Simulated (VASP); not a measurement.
# NbRu (P4/mmm) in VASP: further runs

NbRu is run at these levels: r2SCAN; tasks: single point.

Program: VASP 6.6.1. These are calculated values, not measurements. Logs are shortened: lines on timing, memory, paths and dates and some standing lists are left out, and cuts for length are marked.

## 1. The cell of the first run

The structure is tetragonal, space group P4/mmm (No. 123). The conventional cell has a = 3.048 Å, b = 3.048 Å, c = 3.397 Å, α = 90.00°, β = 90.00°, γ = 90.00°. Nb (site symmetry 4/mmm) has 8 Ru at 2.74 Å and 6 Nb at 3.05 to 3.40 Å within 3.6 Å. Within 3.6 Å of Ru (site symmetry 4/mmm) lie 8 Nb at 2.74 Å and 6 Ru at 3.05 to 3.40 Å.

## 2. Single point, r2SCAN

Input file POSCAR:

```
NbRu
1.0
    3.0480005004      0.0000000000      0.0000000000
    0.0000000000      3.0480005004      0.0000000000
    0.0000000000      0.0000000000      3.3967875543
Nb Ru
1 1
Direct
    0.0000000000      0.0000000000      0.0000000000
    0.5000000000      0.5000000000      0.5000000000
```

Input file INCAR.step1:

```
PREC = Accurate ; ENCUT = 520
ISMEAR = 0 ; SIGMA = 0.1
LREAL = F ; LASPH = T
NELM = 100 ; NBANDS = 20
GGA = PE ; ALGO = Normal
EDIFF = 1E-4 ; LWAVE = T
LCHARG = F
```

Input file INCAR.step2:

```
PREC = Accurate ; ENCUT = 520
EDIFF = 1E-6 ; ISMEAR = 0
SIGMA = 0.1 ; LREAL = F
LASPH = T ; NELM = 100
ALGO = Normal ; ISIF = 2
LWAVE = F ; LCHARG = F
METAGGA = R2SCAN ; LMIXTAU = T
NBANDS = 20 ; ISTART = 1
```

Input file KPOINTS:

```
Automatic mesh
0
Gamma
  14 14 12
```

Potentials or basis: VASP PAW PBE potentials, release 64 (Nb_sv, Ru_pv).

Started as:

```bash
cat potpaw_PBE.64/Nb_sv/POTCAR potpaw_PBE.64/Ru_pv/POTCAR > POTCAR
cp INCAR.step1 INCAR
mpirun -np 1 vasp_std > vasp.out
cp INCAR.step2 INCAR
mpirun -np 1 vasp_std > vasp.out
```

OUTCAR:

```text
PREC = Accurate
   ENCUT = 520
   EDIFF = 1E-6
   ISMEAR = 0
   LREAL = F
   LASPH = T
   NELM = 100
   ISIF = 2
   METAGGA = R2SCAN
   ISTART = 1

 ion  position               nearest neighbor table
   1  0.000  0.000  0.000-   2 2.74   2 2.74   2 2.74   2 2.74   2 2.74   2 2.74   2 2.74   2 2.74

   2  0.500  0.500  0.500-   1 2.74   1 2.74   1 2.74   1 2.74   1 2.74   1 2.74   1 2.74   1 2.74

  LATTYP: Found a simple tetragonal cell.
 ALAT       =     3.0480005004
 C/A-ratio  =     1.1144314293

  Lattice vectors:

 A1 = (   3.0480005004,   0.0000000000,   0.0000000000)
 A2 = (   0.0000000000,   3.0480005004,   0.0000000000)
 A3 = (   0.0000000000,   0.0000000000,   3.3967875543)

Analysis of symmetry for initial positions (statically):
=====================================================================
 Subroutine PRICEL returns:
 Original cell was already a primitive cell.

 Routine SETGRP: Setting up the symmetry group for a
 simple tetragonal supercell.

 Subroutine GETGRP returns: Found 16 space group operations
 (whereof 16 operations were pure point group operations)
 out of a pool of 16 trial point group operations.

The static configuration has the point symmetry D_4h.

Analysis of symmetry for dynamics (positions and initial velocities):
=====================================================================
 Subroutine PRICEL returns:
 Original cell was already a primitive cell.

 Routine SETGRP: Setting up the symmetry group for a
 simple tetragonal supercell.

 Subroutine GETGRP returns: Found 16 space group operations
 (whereof 16 operations were pure point group operations)
 out of a pool of 16 trial point group operations.

The dynamic configuration has the point symmetry D_4h.

 Subroutine INISYM returns: Found 16 space group operations
 (whereof 16 operations are pure point group operations),
 and found     1 'primitive' translations

----------------------------------------------------------------------------------------

                                     Primitive cell

  volume of cell :      31.5572

  direct lattice vectors                    reciprocal lattice vectors
     3.048000500  0.000000000  0.000000000     0.328083936  0.000000000  0.000000000
     0.000000000  3.048000500  0.000000000     0.000000000  0.328083936  0.000000000
     0.000000000  0.000000000  3.396787554     0.000000000  0.000000000  0.294395803

  length of vectors
     3.048000500  3.048000500  3.396787554     0.328083936  0.328083936  0.294395803

  position of ions in fractional coordinates (direct lattice)
     0.000000000  0.000000000  0.000000000
     0.500000000  0.500000000  0.500000000

  ion indices of the primitive-cell ions
   primitive index   ion index
                 1           1
                 2           2

----------------------------------------------------------------------------------------

 KPOINTS: Automatic mesh

Automatic generation of k-mesh.
 Grid dimensions read from file:
 generate k-points for:   14   14   12

 Generating k-lattice:

  Cartesian coordinates                     Fractional coordinates (reciprocal lattice)
     0.023434567  0.000000000  0.000000000     0.071428571  0.000000000  0.000000000
     0.000000000  0.023434567  0.000000000     0.000000000  0.071428571  0.000000000
     0.000000000  0.000000000  0.024532984     0.000000000  0.000000000  0.083333333

  Length of vectors
     0.023434567  0.023434567  0.024532984

  Shift w.r.t. Gamma in fractional coordinates (k-lattice)
     0.000000000  0.000000000  0.000000000

 Subroutine IBZKPT returns following result:
 ===========================================

 Found    252 irreducible k-points:

 Following reciprocal coordinates:
            Coordinates               Weight
  0.000000  0.000000  0.000000      1.000000
  0.071429  0.000000  0.000000      4.000000
  0.142857  0.000000  0.000000      4.000000
  0.214286  0.000000  0.000000      4.000000
  0.285714  0.000000  0.000000      4.000000
  0.357143  0.000000  0.000000      4.000000
[... 16 lines left out ...]
  0.285714  0.214286  0.000000      8.000000
  0.357143  0.214286  0.000000      8.000000
 [... further k-points ...]
   k-points           NKPTS =    252   k-points in BZ     NKDIM =    252   number of bands    NBANDS=     20
   number of dos      NEDOS =    301   number of ions     NIONS =      2
   total plane-waves  NPLWV =  16128
   dimension x,y,z NGX =    24 NGY =   24 NGZ =   28
   dimension x,y,z NGXF=    48 NGYF=   48 NGZF=   56
   ions per type =               1   1
   NGX,Y,Z   is equivalent  to a cutoff of  13.09, 13.09, 13.70 a.u.
   NGXF,Y,Z  is equivalent  to a cutoff of  26.18, 26.18, 27.41 a.u.
 SYSTEM =  unknown system
   PREC   = accura    normal or accurate (medium, high low for compatibility)
   ISTART =      1    job   : 0-new  1-cont  2-samecut
   ICHARG =      0    charge: 1-file 2-atom 10-const
   ISPIN  =      1    spin polarized calculation?
   LNONCOLLINEAR =      F non collinear calculations
   LSORBIT =      F    spin-orbit coupling
   LASPH  =      T    aspherical Exc in radial PAW
   ENCUT  =  520.0 eV  38.22 Ry    6.18 a.u.   5.67  5.67  6.32*2*pi/ulx,y,z
   NELM   =    100;   NELMIN=  2; NELMDL=  0     # of ELM steps
   EDIFF  = 0.1E-05   stopping-criterion for ELM
   LREAL  =      F    real-space projection
   EDIFFG = 0.1E-04   stopping-criterion for IOM
   NSW    =      0    number of steps for IOM
   IBRION =     -1    ionic relax: 0-MD 1-quasi-New 2-CG
   NFREE  =      0    steps in history (QN), initial steepest desc. (CG)
   ISIF   =      2    stress and relaxation
   ISYM   =      2    0-nonsym 1-usesym 2-fastsym
   POTIM  = 0.5000    time-step for ionic-motion
   TEBEG  =    0.0;   TEEND  =   0.0 temperature during run
   PSTRESS=    0.0 pullay stress
   NELECT =      27.0000    total number of electrons
   NUPDOWN=      -1.0000    fix difference up-down
   EMIN   =  10.00;   EMAX   =-10.00  energy-range for DOS
   EFERMI =   0.00;   METHOD = LEGACY
   ISMEAR =     0;   SIGMA  =   0.10  broadening in eV -4-tet -1-fermi 0-gaus
   EFERMI_NEDOS =   21; number of points for ismear=-14 and -15
   IALGO  =     38    algorithm
   IMIX   =      4    mixing-type and parameters
     AMIX     =   0.40;   BMIX     =  1.00
     AMIX_MAG =   1.60;   BMIX_MAG =  1.00
  volume/ion in A,a.u.               =      15.78       106.48
  Fermi-wavevector in a.u.,A,eV,Ry     =   1.554163  2.936942 32.863825  2.415423
  Thomas-Fermi vector in A             =   2.658289
   LORBIT       =      0    0 simple, 1 ext, 2 COOP (PROOUT), +10 PAW based schemes
   METAGGA = R2SCAN    functional components
   LHFCALC =     F    Hartree Fock is set to
   AEXX    =    0.0000 exact exchange contribution
   IVDW    =     0    specifies the selected vdW correction
   LEPSILON=     F    determine dielectric tensor
   LRPA    =     F    only Hartree local field effects (RPA)
 non-spin polarized calculation
 Gauss-broadening in eV      SIGMA  =   0.10
  energy-cutoff  :      520.00
  volume of cell :       31.56
 maximum number of plane-waves:       868
 NGX is ok and might be reduce to    24
   NGX = 11   NGY = 11   NGZ = 13

 number of electron      27.0000004 magnetization

 Free energy of the ion-electron system (eV)
  ---------------------------------------------------
  ext. energy  EPLUGINS =         0.00000000
  ---------------------------------------------------
  free energy    TOTEN  =       -50.74899078 eV

  energy without entropy =      -50.73811454  energy(sigma->0) =      -50.74355266

 E-fermi :  12.4588     XC(G=0): -14.4103

 val. band max:       12.4582124461   @ k =   0.4286   0.0714   0.2500
 cond. band min:      12.4597217606   @ k =   0.5000   0.0000   0.2500
 fundamental gap:      0.0015093144
 Fermi energy:        12.4587902533

 k-point     1 :       0.0000    0.0000    0.0000
  band No.  band energies     occupation
      1     -44.8611      2.00000
      2     -31.8165      2.00000
      3     -31.7574      2.00000
      4     -31.7574      2.00000
      5     -20.0747      2.00000
      6     -19.9091      2.00000
[... 12 lines left out ...]
     19      19.5768      0.00000
     20      21.4567      0.00000

 k-point     2 :       0.0714    0.0000    0.0000
  band No.  band energies     occupation
      1     -44.8586      2.00000
      2     -31.8151      2.00000
      3     -31.7654      2.00000
      4     -31.7563      2.00000
      5     -20.0740      2.00000
      6     -19.9401      2.00000
[... 12 lines left out ...]
     19      20.2217      0.00000
     20      22.1520      0.00000

 k-point     3 :       0.1429    0.0000    0.0000
  band No.  band energies     occupation
      1     -44.8517      2.00000
      2     -31.8112      2.00000
      3     -31.7880      2.00000
      4     -31.7533      2.00000
      5     -20.0720      2.00000
      6     -20.0261      2.00000
[... 12 lines left out ...]
     19      21.2439      0.00000
     20      21.5791      0.00000

 k-point     4 :       0.2143    0.0000    0.0000
  band No.  band energies     occupation
      1     -44.8416      2.00000
      2     -31.8205      2.00000
      3     -31.8055      2.00000
      4     -31.7490      2.00000
      5     -20.1486      2.00000
      6     -20.0692      2.00000
[... 12 lines left out ...]
     19      20.0737      0.00000
     20      21.2256      0.00000

 k-point     5 :       0.2857    0.0000    0.0000
  band No.  band energies     occupation
      1     -44.8304      2.00000
      2     -31.8563      2.00000
      3     -31.7993      2.00000
      4     -31.7442      2.00000
      5     -20.2822      2.00000
      6     -20.0661      2.00000
[... 12 lines left out ...]
     19      18.9816      0.00000
     20      21.2254      0.00000
[... 353 lines left out ...]
      6     -20.0477      2.00000
[... 12 lines left out ...]
     19      17.8912      0.00000
     20      21.2252      0.00000

 k-point    22 :       0.2143    0.2143    0.0000
  band No.  band energies     occupation
      1     -44.8209      2.00000
      2     -31.8228      2.00000
      3     -31.8101      2.00000
      4     -31.7960      2.00000
      5     -20.1449      2.00000
      6     -20.1000      2.00000
[... 12 lines left out ...]
     19      21.2249      0.00000
     20      21.2704      0.00000

 k-point    23 :       0.2857    0.2143    0.0000
  band No.  band energies     occupation
      1     -44.8090      2.00000
      2     -31.8556      2.00000
      3     -31.8131      2.00000
      4     -31.7905      2.00000
      5     -20.2511      2.00000
      6     -20.1040      2.00000
[... 12 lines left out ...]
     19      20.2703      0.00000
     20      21.2251      0.00000

 k-point    24 :       0.3571    0.2143    0.0000
  band No.  band energies     occupation
      1     -44.7982      2.00000
      2     -31.8892      2.00000
      3     -31.8117      2.00000
      4     -31.7856      2.00000
      5     -20.3597      2.00000
      6     -20.0928      2.00000
[... 12 lines left out ...]
     19      19.0748      0.00000
     20      21.2251      0.00000

 [... further k-points ...]

------------------------ aborting loop because EDIFF is reached ----------------------------------------

  FORCE on cell =-STRESS in cart. coord.  units (eV):
  Direction    XX          YY          ZZ          XY          YZ          ZX
  --------------------------------------------------------------------------------------
  -------------------------------------------------------------------------------------
  Total        0.0704901      0.0704901      0.0758734      0.0000000      0.0000000      0.0000000
  in kB        3.5788210      3.5788210      3.8521365      0.0000000      0.0000000      0.0000000
  external PRESSURE =       3.6699262 kB  Pullay stress =       0.0000000 kB

 VOLUME and BASIS-vectors are now :
 -----------------------------------------------------------------------------
  energy-cutoff  :      520.00
  volume of cell :       31.56
      direct lattice vectors                 reciprocal lattice vectors
     3.048000500  0.000000000  0.000000000     0.328083936  0.000000000  0.000000000
     0.000000000  3.048000500  0.000000000     0.000000000  0.328083936  0.000000000
     0.000000000  0.000000000  3.396787554     0.000000000  0.000000000  0.294395803

 POSITION                                       TOTAL-FORCE (eV/Angst)
 -----------------------------------------------------------------------------------
      0.00000      0.00000      0.00000         0.000000      0.000000      0.000000
      1.52400      1.52400      1.69839         0.000000      0.000000      0.000000
 -----------------------------------------------------------------------------------
    total drift:                                0.000000      0.000000     -0.000000

  FREE ENERGIE OF THE ION-ELECTRON SYSTEM (eV)
  ---------------------------------------------------
  free  energy   TOTEN  =       -50.7489907840 eV

  energy  without entropy=      -50.7381145385  energy(sigma->0) =      -50.74355266
```

Run time: 7.4 min. Hardware: 1 thread of AMD EPYC 7R13 (Zen 3), shared host; peak memory 0.25 GiB.

What came out:

* Free energy: -50.7490 eV
* Pressure: 0.4 GPa
* Band gap on the k mesh: zero (an odd number of electrons rules out a gap without spin polarisation)

Levels at points of the mesh, in eV from the Fermi level:
| k point | band 9 | band 10 | band 11 | band 12 | band 13 | band 14 | band 15 | band 16 | band 17 | band 18 |
| --- | --- | --- | --- | --- | --- | --- | --- | --- | --- | --- |
| (0.00, 0.00, 0.00) | -5.93 | -5.71 | -2.44 | -2.44 | -1.53 | 0.36 | 1.73 | 3.76 | 3.89 | 3.89 |
| (0.50, 0.00, 0.00) | -3.92 | -3.59 | -2.62 | -2.10 | -2.02 | -1.24 | -0.90 | 0.26 | 1.93 | 2.05 |
| (0.50, 0.50, 0.00) | -5.79 | -4.70 | -4.70 | 0.51 | 1.25 | 1.85 | 1.85 | 2.74 | 4.22 | 4.22 |
| (0.00, 0.00, 0.50) | -4.51 | -3.91 | -2.63 | -1.81 | -1.81 | -0.84 | 0.23 | 0.53 | 0.53 | 2.55 |
| (0.50, 0.00, 0.50) | -5.65 | -3.56 | -3.50 | -0.78 | 0.72 | 0.87 | 0.93 | 1.10 | 3.65 | 3.91 |
| (0.50, 0.50, 0.50) | -3.37 | -3.37 | -3.30 | -2.68 | -2.68 | -0.22 | 0.55 | 3.32 | 4.31 | 8.13 |

Caveat: the PAW data sets were made with another functional, which shifts forces and pressure a little.

## 3. Single point, r2SCAN (14.83 Å³/atom)

This run uses another cell than the first one, of 14.83 Å³/atom.

Input file POSCAR:

```
NbRu
1.0
    2.9857789496      0.0000000000      0.0000000000
    0.0000000000      2.9857789496      0.0000000000
    0.0000000000      0.0000000000      3.3274459024
Nb Ru
1 1
Direct
    0.0000000000      0.0000000000      0.0000000000
    0.5000000000      0.5000000000      0.5000000000
```

Input file INCAR.step1:

```
PREC = Accurate
ENCUT = 520
ISMEAR = 0
SIGMA = 0.1
LREAL = False
LASPH = True
NELM = 100
NBANDS = 20
GGA = PE
ALGO = Normal
EDIFF = 1E-4
LWAVE = True
LCHARG = False
```

Input file INCAR.step2:

```
PREC = Accurate
ENCUT = 520
EDIFF = 1E-6
ISMEAR = 0
SIGMA = 0.1
LREAL = False
LASPH = True
NELM = 100
ALGO = Normal
ISIF = 2
LWAVE = False
LCHARG = True
METAGGA = R2SCAN
LMIXTAU = True
LELF = True
LVHAR = True
NBANDS = 20
ISTART = 1
```

KPOINTS is that of step 2.

Potentials or basis: VASP PAW PBE potentials, release 64 (Nb_sv, Ru_pv).

Started as:

```bash
cat potpaw_PBE.64/Nb_sv/POTCAR potpaw_PBE.64/Ru_pv/POTCAR > POTCAR
cp INCAR.step1 INCAR
mpirun -np 1 vasp_std > vasp.out
cp INCAR.step2 INCAR
mpirun -np 1 vasp_std > vasp.out
```

Wall time 8.4 min (1 thread of AMD EPYC 7R13 (Zen 3), shared host); peak memory 0.24 GiB.

The run converged. Its results:

```
Free energy            : -50.6448 eV
Pressure               : 18.1 GPa
Band gap on the k mesh : zero (an odd number of electrons rules out a gap without spin polarisation)
```

Levels at points of the mesh, in eV from the Fermi level:
```tsv
k point	band 10	band 11	band 12	band 13	band 14	band 15	band 16	band 17
(0.00, 0.00, 0.00)	-6.23	-2.65	-2.65	-1.65	0.35	1.85	4.09	4.23
(0.50, 0.00, 0.00)	-3.95	-2.81	-2.38	-2.17	-1.35	-1.00	0.23	2.04
(0.50, 0.50, 0.00)	-5.11	-5.11	0.58	1.38	2.11	2.11	2.96	4.59
(0.00, 0.00, 0.50)	-4.32	-2.94	-1.94	-1.94	-0.90	0.33	0.54	0.54
(0.50, 0.00, 0.50)	-3.87	-3.81	-0.85	0.81	0.91	1.11	1.31	3.94
(0.50, 0.50, 0.50)	-3.54	-3.54	-2.86	-2.86	-0.23	0.62	3.57	4.67
```

Caveat: the cell stands under pressure; the PAW data sets were made with another functional, which shifts forces and pressure a little.
